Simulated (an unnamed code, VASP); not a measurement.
**SiC (Moissanite 3C): VASP beside the unnamed code**

One calculation is typed for both programs; each brings its own data sets. How far apart do they land? The cell is taken from a series of runs on this material, whose earlier steps may have relaxed, scaled, displaced or heated it; both programs get it as it stands.

Main program and level: unnamed code; plane waves, with VASP 6.6.1 beside it; PBE.

## (1) The structure

Symmetry: F-43m, No. 216, cubic system. Conventional cell: a = 4.380 Å, b = 4.380 Å, c = 4.380 Å, α = 90.00°, β = 90.00°, γ = 90.00°. C has 4 Si at 1.90 Å nearest. Si has 4 C at 1.90 Å nearest. Farther neighbours are not listed.

Structure file:

```cif
data_structure
_symmetry_space_group_name_H-M 'P 1'
_symmetry_Int_Tables_number 1
_cell_length_a 3.0969
_cell_length_b 3.0969
_cell_length_c 3.0969
_cell_angle_alpha 60.000
_cell_angle_beta 60.000
_cell_angle_gamma 60.000
_cell_volume 21.00
loop_
_atom_site_label
_atom_site_type_symbol
_atom_site_fract_x
_atom_site_fract_y
_atom_site_fract_z
_atom_site_occupancy
C1 C 0.75000 0.75000 0.75000 1
Si2 Si 0.00000 0.00000 0.00000 1
```

## (2) VASP: zone-centre phonons, PBE

Second derivatives magnify differences that forces hide, and they need a tight electronic threshold.

Lines of VASP's logs that name or quote its potential files are left out.

The input, INCAR:

```
SYSTEM = SiC
PREC = Accurate
ENCUT = 600
EDIFF = 1E-08
NELM = 120
ISMEAR = 0
SIGMA = 0.01
LREAL = .FALSE.
ALGO = Normal
GGA = PE
NBANDS = 10
LORBIT = 11
LWAVE = .FALSE.
LCHARG = .FALSE.
ISIF = 2
IBRION = 8
LEPSILON = .TRUE.
LASPH = .TRUE.
GGA_COMPAT = .FALSE.
EFERMI = MIDGAP
KPAR = 2
```

The input, POSCAR:

```
SiC
1.0
    0.0000000000      2.1898563757      2.1898563757
    2.1898563757      0.0000000000      2.1898563757
    2.1898563757      2.1898563757      0.0000000000
C Si
1 1
Direct
    0.7500000000      0.7500000000      0.7500000000
    0.0000000000      0.0000000000      0.0000000000
```

The input, KPOINTS:

```
Automatic mesh
0
Gamma
12 12 12
0 0 0
```

The projector-augmented-wave data sets are C and Si (PBE family, release 64).

On the command line:

```console
> mpirun -np 2 vasp_std
```

Numbers of over 12 decimals in the logs are rounded to 6 here.

The program printed:

```text
[banner, memory and clock lines left out]
running    2 mpi-ranks, on    1 nodes
 distrk:  each k-point on    1 cores,    2 groups
 distr:  one band on    1 cores,    1 groups

 POSCAR found type information on POSCAR C Si
 POSCAR found :  2 types and       2 ions
 LDA part: xc-table for (Slater+PW92), standard interpolation
 POSCAR, INCAR and KPOINTS ok, starting setup
 FFT: planning ... GRIDC
 FFT: planning ... GRID_SOFT
 FFT: planning ... GRID
 WAVECAR not read
 entering main loop
       N       E                     dE             d eps       ncg     rms          rms(c)
DAV:   1     0.541529588458E+01    0.54153E+01   -0.43440E+03  1488   0.763E+02
DAV:   2    -0.161621534668E+02   -0.21577E+02   -0.20336E+02  1882   0.115E+02
DAV:   3    -0.168724851250E+02   -0.71033E+00   -0.70883E+00  1750   0.188E+01
DAV:   4    -0.168753065841E+02   -0.28215E-02   -0.28212E-02  1678   0.143E+00
DAV:   5    -0.168753196562E+02   -0.13072E-04   -0.13072E-04  1660   0.909E-02    0.865E+00
DAV:   6    -0.151157430063E+02    0.17596E+01   -0.67279E+00  1496   0.124E+01    0.380E+00
DAV:   7    -0.150696620691E+02    0.46081E-01   -0.35454E-01  1696   0.370E+00    0.175E+00
DAV:   8    -0.150620656169E+02    0.75965E-02   -0.20321E-02  1490   0.103E+00    0.163E-01
DAV:   9    -0.150622053423E+02   -0.13973E-03   -0.14904E-03  1872   0.235E-01    0.111E-01
DAV:  10    -0.150623148587E+02   -0.10952E-03   -0.21669E-04  1602   0.979E-02    0.245E-02
DAV:  11    -0.150623170858E+02   -0.22271E-05   -0.39856E-05  1628   0.351E-02    0.593E-03
DAV:  12    -0.150623174920E+02   -0.40624E-06   -0.16030E-06  1542   0.859E-03    0.989E-04
DAV:  13    -0.150623175355E+02   -0.43513E-07   -0.80810E-08  1604   0.219E-03    0.108E-03
DAV:  14    -0.150623175203E+02    0.15269E-07   -0.60780E-09  1036   0.564E-04    0.347E-04
DAV:  15    -0.150623175220E+02   -0.17541E-08   -0.71848E-10   746   0.204E-04
   1 F= -.15062318E+02 E0= -.15062318E+02  d E =0.000000E+00
 Linear response reoptimize wavefunctions to high precision
DAV:   1    -0.150623175227E+02   -0.63631E-09   -0.49806E-11   834   0.578E-05
DAV:   2    -0.150623175227E+02   -0.15916E-10   -0.37835E-12   742   0.170E-05
 Linear response G [H, r] |phi>, progress :
  Direction:   1
       N       E                     dE             d eps       ncg     rms
RMM:   1    -0.410842921589E+02   -0.41084E+02   -0.44552E+01  3684   0.441E+01
RMM:   2    -0.324609647831E+02    0.86233E+01   -0.23998E+00  2312   0.113E+01
RMM:   3    -0.324624964829E+02   -0.15317E-02   -0.35462E-02  2390   0.111E+00
RMM:   4    -0.324613710486E+02    0.11254E-02   -0.16125E-03  2513   0.129E-01
RMM:   5    -0.324612552722E+02    0.11578E-03   -0.14464E-04  2484   0.169E-02
RMM:   6    -0.324612426683E+02    0.12604E-04   -0.12124E-05  2597   0.237E-03
RMM:   7    -0.324612414377E+02    0.12306E-05   -0.19694E-07  2422   0.384E-04
RMM:   8    -0.324612413032E+02    0.13452E-06   -0.91535E-07  2077   0.962E-05
RMM:   9    -0.324612413271E+02   -0.23888E-07    0.42038E-06  1807   0.646E-05
RMM:  10    -0.324612413183E+02    0.87760E-08    0.37578E-06  1591   0.635E-05
RMM:  11    -0.324612413207E+02   -0.24324E-08    0.12924E-06  1301   0.644E-05
RMM:  12    -0.324612413080E+02    0.12678E-07    0.28652E-06   993   0.644E-05
 Linear response G [H, r] |phi>, progress :
  Direction:   2
       N       E                     dE             d eps       ncg     rms
RMM:   1    -0.385657862532E+02   -0.38566E+02   -0.52193E+01  3694   0.417E+01
RMM:   2    -0.326163556888E+02    0.59494E+01   -0.17016E+00  2291   0.976E+00
RMM:   3    -0.326177717094E+02   -0.14160E-02   -0.24286E-02  2370   0.919E-01
RMM:   4    -0.326169071639E+02    0.86455E-03   -0.14548E-03  2486   0.105E-01
RMM:   5    -0.326167949620E+02    0.11220E-03   -0.13911E-04  2492   0.136E-02
RMM:   6    -0.326167827767E+02    0.12185E-04   -0.12932E-05  2588   0.192E-03
RMM:   7    -0.326167816452E+02    0.11316E-05   -0.17390E-06  2388   0.314E-04
RMM:   8    -0.326167813853E+02    0.25989E-06    0.17270E-07  2050   0.839E-05
RMM:   9    -0.326167813538E+02    0.31449E-07    0.44955E-06  1788   0.598E-05
RMM:  10    -0.326167813452E+02    0.86142E-08    0.57306E-06  1594   0.591E-05
RMM:  11    -0.326167813567E+02   -0.11533E-07    0.50567E-06  1300   0.600E-05
RMM:  12    -0.326167813421E+02    0.14626E-07    0.35800E-06   968   0.589E-05
 Linear response G [H, r] |phi>, progress :
  Direction:   3
       N       E                     dE             d eps       ncg     rms
RMM:   1    -0.257279602090E+02   -0.25728E+02    0.88678E+01  3512   0.428E+01
RMM:   2    -0.223334140265E+02    0.33945E+01   -0.22052E+00  2286   0.106E+01
RMM:   3    -0.223295874934E+02    0.38265E-02   -0.28764E-02  2331   0.108E+00
RMM:   4    -0.223291585022E+02    0.42899E-03   -0.38007E-04  2489   0.130E-01
RMM:   5    -0.223291556835E+02    0.28187E-05   -0.12795E-05  2450   0.178E-02
RMM:   6    -0.223291553117E+02    0.37184E-06   -0.10576E-06  2530   0.260E-03
RMM:   7    -0.223291552277E+02    0.83936E-07    0.64930E-07  2343   0.426E-04
RMM:   8    -0.223291552359E+02   -0.81473E-08    0.17854E-06  2017   0.972E-05
RMM:   9    -0.223291552475E+02   -0.11668E-07    0.19312E-07  1687   0.543E-05
RMM:  10    -0.223291552470E+02    0.49510E-09    0.36785E-07  1471   0.522E-05
[...]
Linear response to external field, progress :
  Direction:   1
       N       E                     dE             d eps       ncg     rms          rms(c)
RMM:   1    -0.353917204282E+00   -0.35392E+00   -0.14128E+00 12840   0.255E+00
RMM:   2    -0.362454503481E+00   -0.85373E-02   -0.26108E-03  8947   0.365E-01    0.877E-01
RMM:   3    -0.356548561260E+00    0.59059E-02   -0.46706E-03  9026   0.420E-01    0.521E-01
RMM:   4    -0.372317659805E+00   -0.15769E-01   -0.59173E-03  9006   0.486E-01    0.879E-02
RMM:   5    -0.376189724323E+00   -0.38721E-02   -0.16267E-04  9051   0.949E-02    0.126E-02
RMM:   6    -0.376381429105E+00   -0.19170E-03   -0.21803E-06  9439   0.116E-02    0.591E-03
RMM:   7    -0.376515827017E+00   -0.13440E-03   -0.70861E-07  9155   0.692E-03    0.489E-04
RMM:   8    -0.376520895479E+00   -0.50685E-05   -0.59220E-09  9869   0.617E-04    0.194E-04
RMM:   9    -0.376520363220E+00    0.53226E-06   -0.15823E-09  9249   0.332E-04    0.328E-05
RMM:  10    -0.376520618466E+00   -0.25525E-06   -0.11363E-10  6168   0.331E-05    0.722E-06
 change of polarisation eV/A/(eV/A) component  1 :     0.698     0.177     0.105
 dielectric tensor                  component  1 :     7.012     1.524     0.907
 Linear response to external field, progress :
  Direction:   2
       N       E                     dE             d eps       ncg     rms          rms(c)
RMM:   1    -0.353917206822E+00   -0.35392E+00   -0.14128E+00 12840   0.255E+00
RMM:   2    -0.362454490448E+00   -0.85373E-02   -0.26113E-03  8951   0.365E-01    0.877E-01
RMM:   3    -0.356548810080E+00    0.59057E-02   -0.46712E-03  9026   0.420E-01    0.521E-01
RMM:   4    -0.372317974687E+00   -0.15769E-01   -0.59188E-03  9005   0.486E-01    0.879E-02
RMM:   5    -0.376189767660E+00   -0.38718E-02   -0.16268E-04  9054   0.949E-02    0.126E-02
RMM:   6    -0.376381549707E+00   -0.19178E-03   -0.21922E-06  9441   0.116E-02    0.591E-03
RMM:   7    -0.376515925204E+00   -0.13438E-03   -0.70887E-07  9148   0.692E-03    0.487E-04
RMM:   8    -0.376521026261E+00   -0.51011E-05   -0.57231E-09  9840   0.616E-04    0.195E-04
RMM:   9    -0.376520498503E+00    0.52776E-06   -0.12676E-09  9262   0.333E-04    0.353E-05
RMM:  10    -0.376520735903E+00   -0.23740E-06   -0.60798E-11  6115   0.314E-05    0.945E-06
 change of polarisation eV/A/(eV/A) component  2 :     0.129     0.698     0.132
 dielectric tensor                  component  2 :     1.109     7.012     1.138
 Linear response to external field, progress :
  Direction:   3
       N       E                     dE             d eps       ncg     rms          rms(c)
RMM:   1    -0.353917202485E+00   -0.35392E+00   -0.14128E+00 12841   0.255E+00
RMM:   2    -0.362454503247E+00   -0.85373E-02   -0.26109E-03  8947   0.365E-01    0.877E-01
RMM:   3    -0.356548782052E+00    0.59057E-02   -0.46702E-03  9026   0.420E-01    0.521E-01
RMM:   4    -0.372317938362E+00   -0.15769E-01   -0.59172E-03  9005   0.486E-01    0.879E-02
RMM:   5    -0.376189771990E+00   -0.38718E-02   -0.16263E-04  9052   0.949E-02    0.126E-02
RMM:   6    -0.376381537714E+00   -0.19177E-03   -0.21793E-06  9441   0.116E-02    0.591E-03
RMM:   7    -0.376515931873E+00   -0.13439E-03   -0.70611E-07  9146   0.692E-03    0.488E-04
RMM:   8    -0.376521028179E+00   -0.50963E-05   -0.49210E-09  9841   0.616E-04    0.195E-04
RMM:   9    -0.376520499938E+00    0.52824E-06   -0.12320E-09  9263   0.333E-04    0.351E-05
RMM:  10    -0.376520736757E+00   -0.23682E-06   -0.33566E-11  6087   0.314E-05    0.936E-06
 change of polarisation eV/A/(eV/A) component  3 :     0.108     0.174     0.698
 dielectric tensor                  component  3 :     0.933     1.497     7.012
 Linear response DOF=           2
 Linear response progress:
  Degree of freedom:   1/  2
       N       E                     dE             d eps       ncg     rms          rms(c)
RMM:   1    -0.125764242703E+00   -0.12576E+00    0.67625E-02 12343   0.206E+00
RMM:   2    -0.123390575513E+00    0.23737E-02   -0.24196E-03  8568   0.393E-01    0.193E-01
RMM:   3    -0.123585751450E+00   -0.19518E-03   -0.68512E-04  8414   0.163E-01    0.968E-02
RMM:   4    -0.124686087373E+00   -0.11003E-02   -0.53442E-04  8402   0.140E-01    0.194E-02
RMM:   5    -0.124674226806E+00    0.11861E-04   -0.10141E-05  8986   0.229E-02    0.180E-03
RMM:   6    -0.124680655500E+00   -0.64287E-05   -0.21375E-07  9291   0.237E-03    0.980E-04
RMM:   7    -0.124675623081E+00    0.50324E-05   -0.15750E-07  9143   0.876E-04    0.742E-05
RMM:   8    -0.124676507773E+00   -0.88469E-06   -0.70716E-10  9510   0.125E-04    0.338E-05
RMM:   9    -0.124676447127E+00    0.60646E-07    0.97603E-09  9492   0.563E-05    0.484E-06
RMM:  10    -0.124676428273E+00    0.18854E-07    0.36974E-10  9871   0.819E-06    0.293E-06
RMM:  11    -0.124676440136E+00   -0.11864E-07    0.16238E-09  8352   0.744E-06    0.259E-07
RMM:  12    -0.124676439004E+00    0.11326E-08    0.18122E-09  5955   0.285E-06    0.893E-08
 first order change of Fermi-energy  -0.15843E+01
 force on displaced ion       1 direction 1 : -18.567  -0.000  -0.000
 Born effective charge ion    1 direction 1 :  -2.684   0.000   0.000
 Linear response progress:
  Degree of freedom:   2/  2
       N       E                     dE             d eps       ncg     rms          rms(c)
RMM:   1    -0.159246342962E-01   -0.15925E-01   -0.54375E-03 13395   0.858E-01
RMM:   2    -0.139337792352E-01    0.19909E-02   -0.49175E-04  8611   0.192E-01    0.123E-01
RMM:   3    -0.138565316297E-01    0.77248E-04   -0.14548E-04  8782   0.479E-02    0.711E-02
RMM:   4    -0.138962558937E-01   -0.39724E-04   -0.17399E-04  8750   0.530E-02    0.867E-03
RMM:   5    -0.138633713841E-01    0.32885E-04   -0.17899E-05  8979   0.111E-02    0.180E-03
RMM:   6    -0.138576193010E-01    0.57521E-05   -0.29467E-06  9107   0.146E-03    0.729E-04
RMM:   7    -0.138557616031E-01    0.18577E-05   -0.77454E-07  9159   0.407E-04    0.103E-04
RMM:   8    -0.138557410115E-01    0.20592E-07   -0.15646E-08  9318   0.974E-05    0.163E-05
RMM:   9    -0.138557628066E-01   -0.21795E-07    0.95065E-09  9535   0.300E-05    0.100E-05
RMM:  10    -0.138557370922E-01    0.25714E-07    0.44218E-10  9470   0.758E-06    0.794E-07
RMM:  11    -0.138557365426E-01    0.54956E-09    0.35475E-09  7150   0.226E-06    0.232E-07
 first order change of Fermi-energy   0.15846E+01
 force on displaced ion       2 direction 1 : -18.571  -0.000  -0.000
 Born effective charge ion    2 direction 1 :   2.683   0.000   0.000
 Born effective charges drift removed
 Linear response finished
```

Parts of OUTCAR (step 2):

```text
ion  position               nearest neighbor table
   1  0.750  0.750  0.750-   2 1.90   2 1.90   2 1.90   2 1.90
   2  0.000  0.000  0.000-   1 1.90   1 1.90   1 1.90   1 1.90

  LATTYP: Found a face centered cubic cell.
 ALAT       =     4.3797127514

 Subroutine GETGRP returns: Found 24 space group operations
 (whereof 24 operations were pure point group operations)

The static configuration has the point symmetry T_d .

 Found     72 irreducible k-points:

   k-points           NKPTS =     72   k-points in BZ     NKDIM =     72   number of bands    NBANDS=     10

   dimension x,y,z NGX =    28 NGY =   28 NGZ =   28
   dimension x,y,z NGXF=    56 NGYF=   56 NGZF=   56

   ENCUT  =  600.0 eV  44.10 Ry    6.64 a.u.   6.19  6.19  6.19*2*pi/ulx,y,z

   NELECT =       8.0000    total number of electrons

 k-points in reciprocal lattice and weights: Automatic mesh
   0.00000000  0.00000000  0.00000000       0.001
   0.08333333  0.00000000  0.00000000       0.005
   0.16666667  0.00000000  0.00000000       0.005
   0.25000000  0.00000000  0.00000000       0.005
   0.33333333  0.00000000  0.00000000       0.005
   0.41666667  0.00000000  0.00000000       0.005
   0.50000000  0.00000000  0.00000000       0.002
   0.08333333  0.08333333  0.00000000       0.003
   0.16666667  0.08333333  0.00000000       0.014
[...]
-0.33333333  0.50000000  0.16666667       0.007
  -0.25000000  0.50000000  0.25000000       0.003

 average (electrostatic) potential at core
       1 -44.9974       2 -80.5793

  Total       -0.0240129     -0.0240129     -0.0240129      0.0000000      0.0000000      0.0000000
  in kB       -1.8318019     -1.8318019     -1.8318019      0.0000000      0.0000000      0.0000000
  external PRESSURE =      -1.8318019 kB  Pullay stress =       0.0000000 kB

  energy-cutoff  :      600.00
  volume of cell :       21.00
      direct lattice vectors                 reciprocal lattice vectors
     0.000000000  2.189856376  2.189856376    -0.228325476  0.228325476  0.228325476
     2.189856376  0.000000000  2.189856376     0.228325476 -0.228325476  0.228325476
     2.189856376  2.189856376  0.000000000     0.228325476  0.228325476 -0.228325476

 POSITION                                       TOTAL-FORCE (eV/Angst)
 -----------------------------------------------------------------------------------
      3.28478      3.28478      3.28478         0.000000      0.000000      0.000000
      0.00000      0.00000      0.00000        -0.000000     -0.000000     -0.000000
 -----------------------------------------------------------------------------------
    total drift:                                0.000000      0.000000      0.000000

 MACROSCOPIC STATIC DIELECTRIC TENSOR (including local field effects in DFT)
 ------------------------------------------------------
           7.011922     0.000000     0.000000
          -0.000000     7.011922     0.000000
          -0.000000    -0.000000     7.011922
 ------------------------------------------------------

 PIEZOELECTRIC TENSOR (including local field effects)  for field in x, y, z        (C/m^2)
          XX          YY          ZZ          XY          YZ          ZX
  --------------------------------------------------------------------------------
  x     0.00000     0.00000     0.00000     0.00000     0.98446     0.00000
  y     0.00000     0.00000     0.00000     0.00000     0.00000     0.98446
  z     0.00000     0.00000     0.00000     0.98446     0.00000     0.00000

 BORN EFFECTIVE CHARGES (including local field effects) (in |e|, cummulative output)
 ---------------------------------------------------------------------------------
 ion    1
    1    -2.68423     0.00000     0.00000
    2     0.00000    -2.68423    -0.00000
    3     0.00000     0.00000    -2.68423
 ion    2
    1     2.68423     0.00000    -0.00000
    2     0.00000     2.68423     0.00000
    3    -0.00000    -0.00000     2.68423

 Eigenvectors and eigenvalues of the dynamical matrix
 ----------------------------------------------------

   1 f  =   23.225397 THz   145.929471 2PiTHz  774.715843 cm-1    96.052479 meV
             X         Y         Z           dx          dy          dz
      3.284785  3.284785  3.284785     0.000000    0.836902    0.000000
      0.000000  0.000000  0.000000     0.000000   -0.547353    0.000000

   2 f  =   23.225397 THz   145.929471 2PiTHz  774.715843 cm-1    96.052479 meV
             X         Y         Z           dx          dy          dz
      3.284785  3.284785  3.284785     0.836902    0.000000    0.000000
      0.000000  0.000000  0.000000    -0.547353    0.000000    0.000000

   3 f  =   23.225397 THz   145.929471 2PiTHz  774.715843 cm-1    96.052479 meV
             X         Y         Z           dx          dy          dz
      3.284785  3.284785  3.284785     0.000000    0.000000    0.836902
      0.000000  0.000000  0.000000     0.000000    0.000000   -0.547353

   4 f/i=    0.001005 THz     0.006316 2PiTHz    0.033529 cm-1     0.004157 meV
             X         Y         Z           dx          dy          dz
      3.284785  3.284785  3.284785    -0.547353    0.000000    0.000000
      0.000000  0.000000  0.000000    -0.836902    0.000000    0.000000

   5 f/i=    0.001005 THz     0.006316 2PiTHz    0.033529 cm-1     0.004157 meV
             X         Y         Z           dx          dy          dz
      3.284785  3.284785  3.284785     0.000000   -0.547353    0.000000
      0.000000  0.000000  0.000000     0.000000   -0.836902    0.000000

   6 f/i=    0.001005 THz     0.006316 2PiTHz    0.033529 cm-1     0.004157 meV
             X         Y         Z           dx          dy          dz
      3.284785  3.284785  3.284785     0.000000    0.000000   -0.547353
      0.000000  0.000000  0.000000     0.000000    0.000000   -0.836902

 MACROSCOPIC STATIC DIELECTRIC TENSOR IONIC CONTRIBUTION
 ------------------------------------------------------
           3.342981    -0.000000    -0.000000
          -0.000000     3.342981     0.000000
          -0.000000     0.000000     3.342981
 ------------------------------------------------------

 ELASTIC MODULI CONTR FROM IONIC RELAXATION (kBar)
 Direction    XX          YY          ZZ          XY          YZ          ZX
 --------------------------------------------------------------------------------
 XX           0.0000      0.0000      0.0000      0.0000      0.0000      0.0000
 YY           0.0000      0.0000      0.0000      0.0000      0.0000      0.0000
 ZZ           0.0000      0.0000      0.0000      0.0000      0.0000      0.0000
 XY           0.0000      0.0000      0.0000   -210.6917      0.0000      0.0000
 YZ           0.0000      0.0000      0.0000      0.0000   -210.6917      0.0000
 ZX           0.0000      0.0000      0.0000      0.0000      0.0000   -210.6917
 --------------------------------------------------------------------------------

 PIEZOELECTRIC TENSOR IONIC CONTR  for field in x, y, z        (C/m^2)
          XX          YY          ZZ          XY          YZ          ZX
  --------------------------------------------------------------------------------
  x     0.00000     0.00000     0.00000     0.00000    -0.78970     0.00000
  y     0.00000     0.00000     0.00000    -0.00000     0.00000    -0.78970
  z     0.00000     0.00000     0.00000    -0.78970     0.00000     0.00000
```

(Part 1 of 2 ends here.)

[Lines on the potential files, build, host, timing and source positions are cut from VASP's logs without a mark.]

[Logs are printed without paths, hosts, clocks, repeated set-up lines and the standing remarks that a program may print on its own settings, such as how far it seeks lower states.]

[Hosts, paths, dates, database ids (printed as entryN), source tags and the programs' standing remarks are cut or masked in the printed files.]

[VASP runs that did not converge can be left out without a line of their own.]
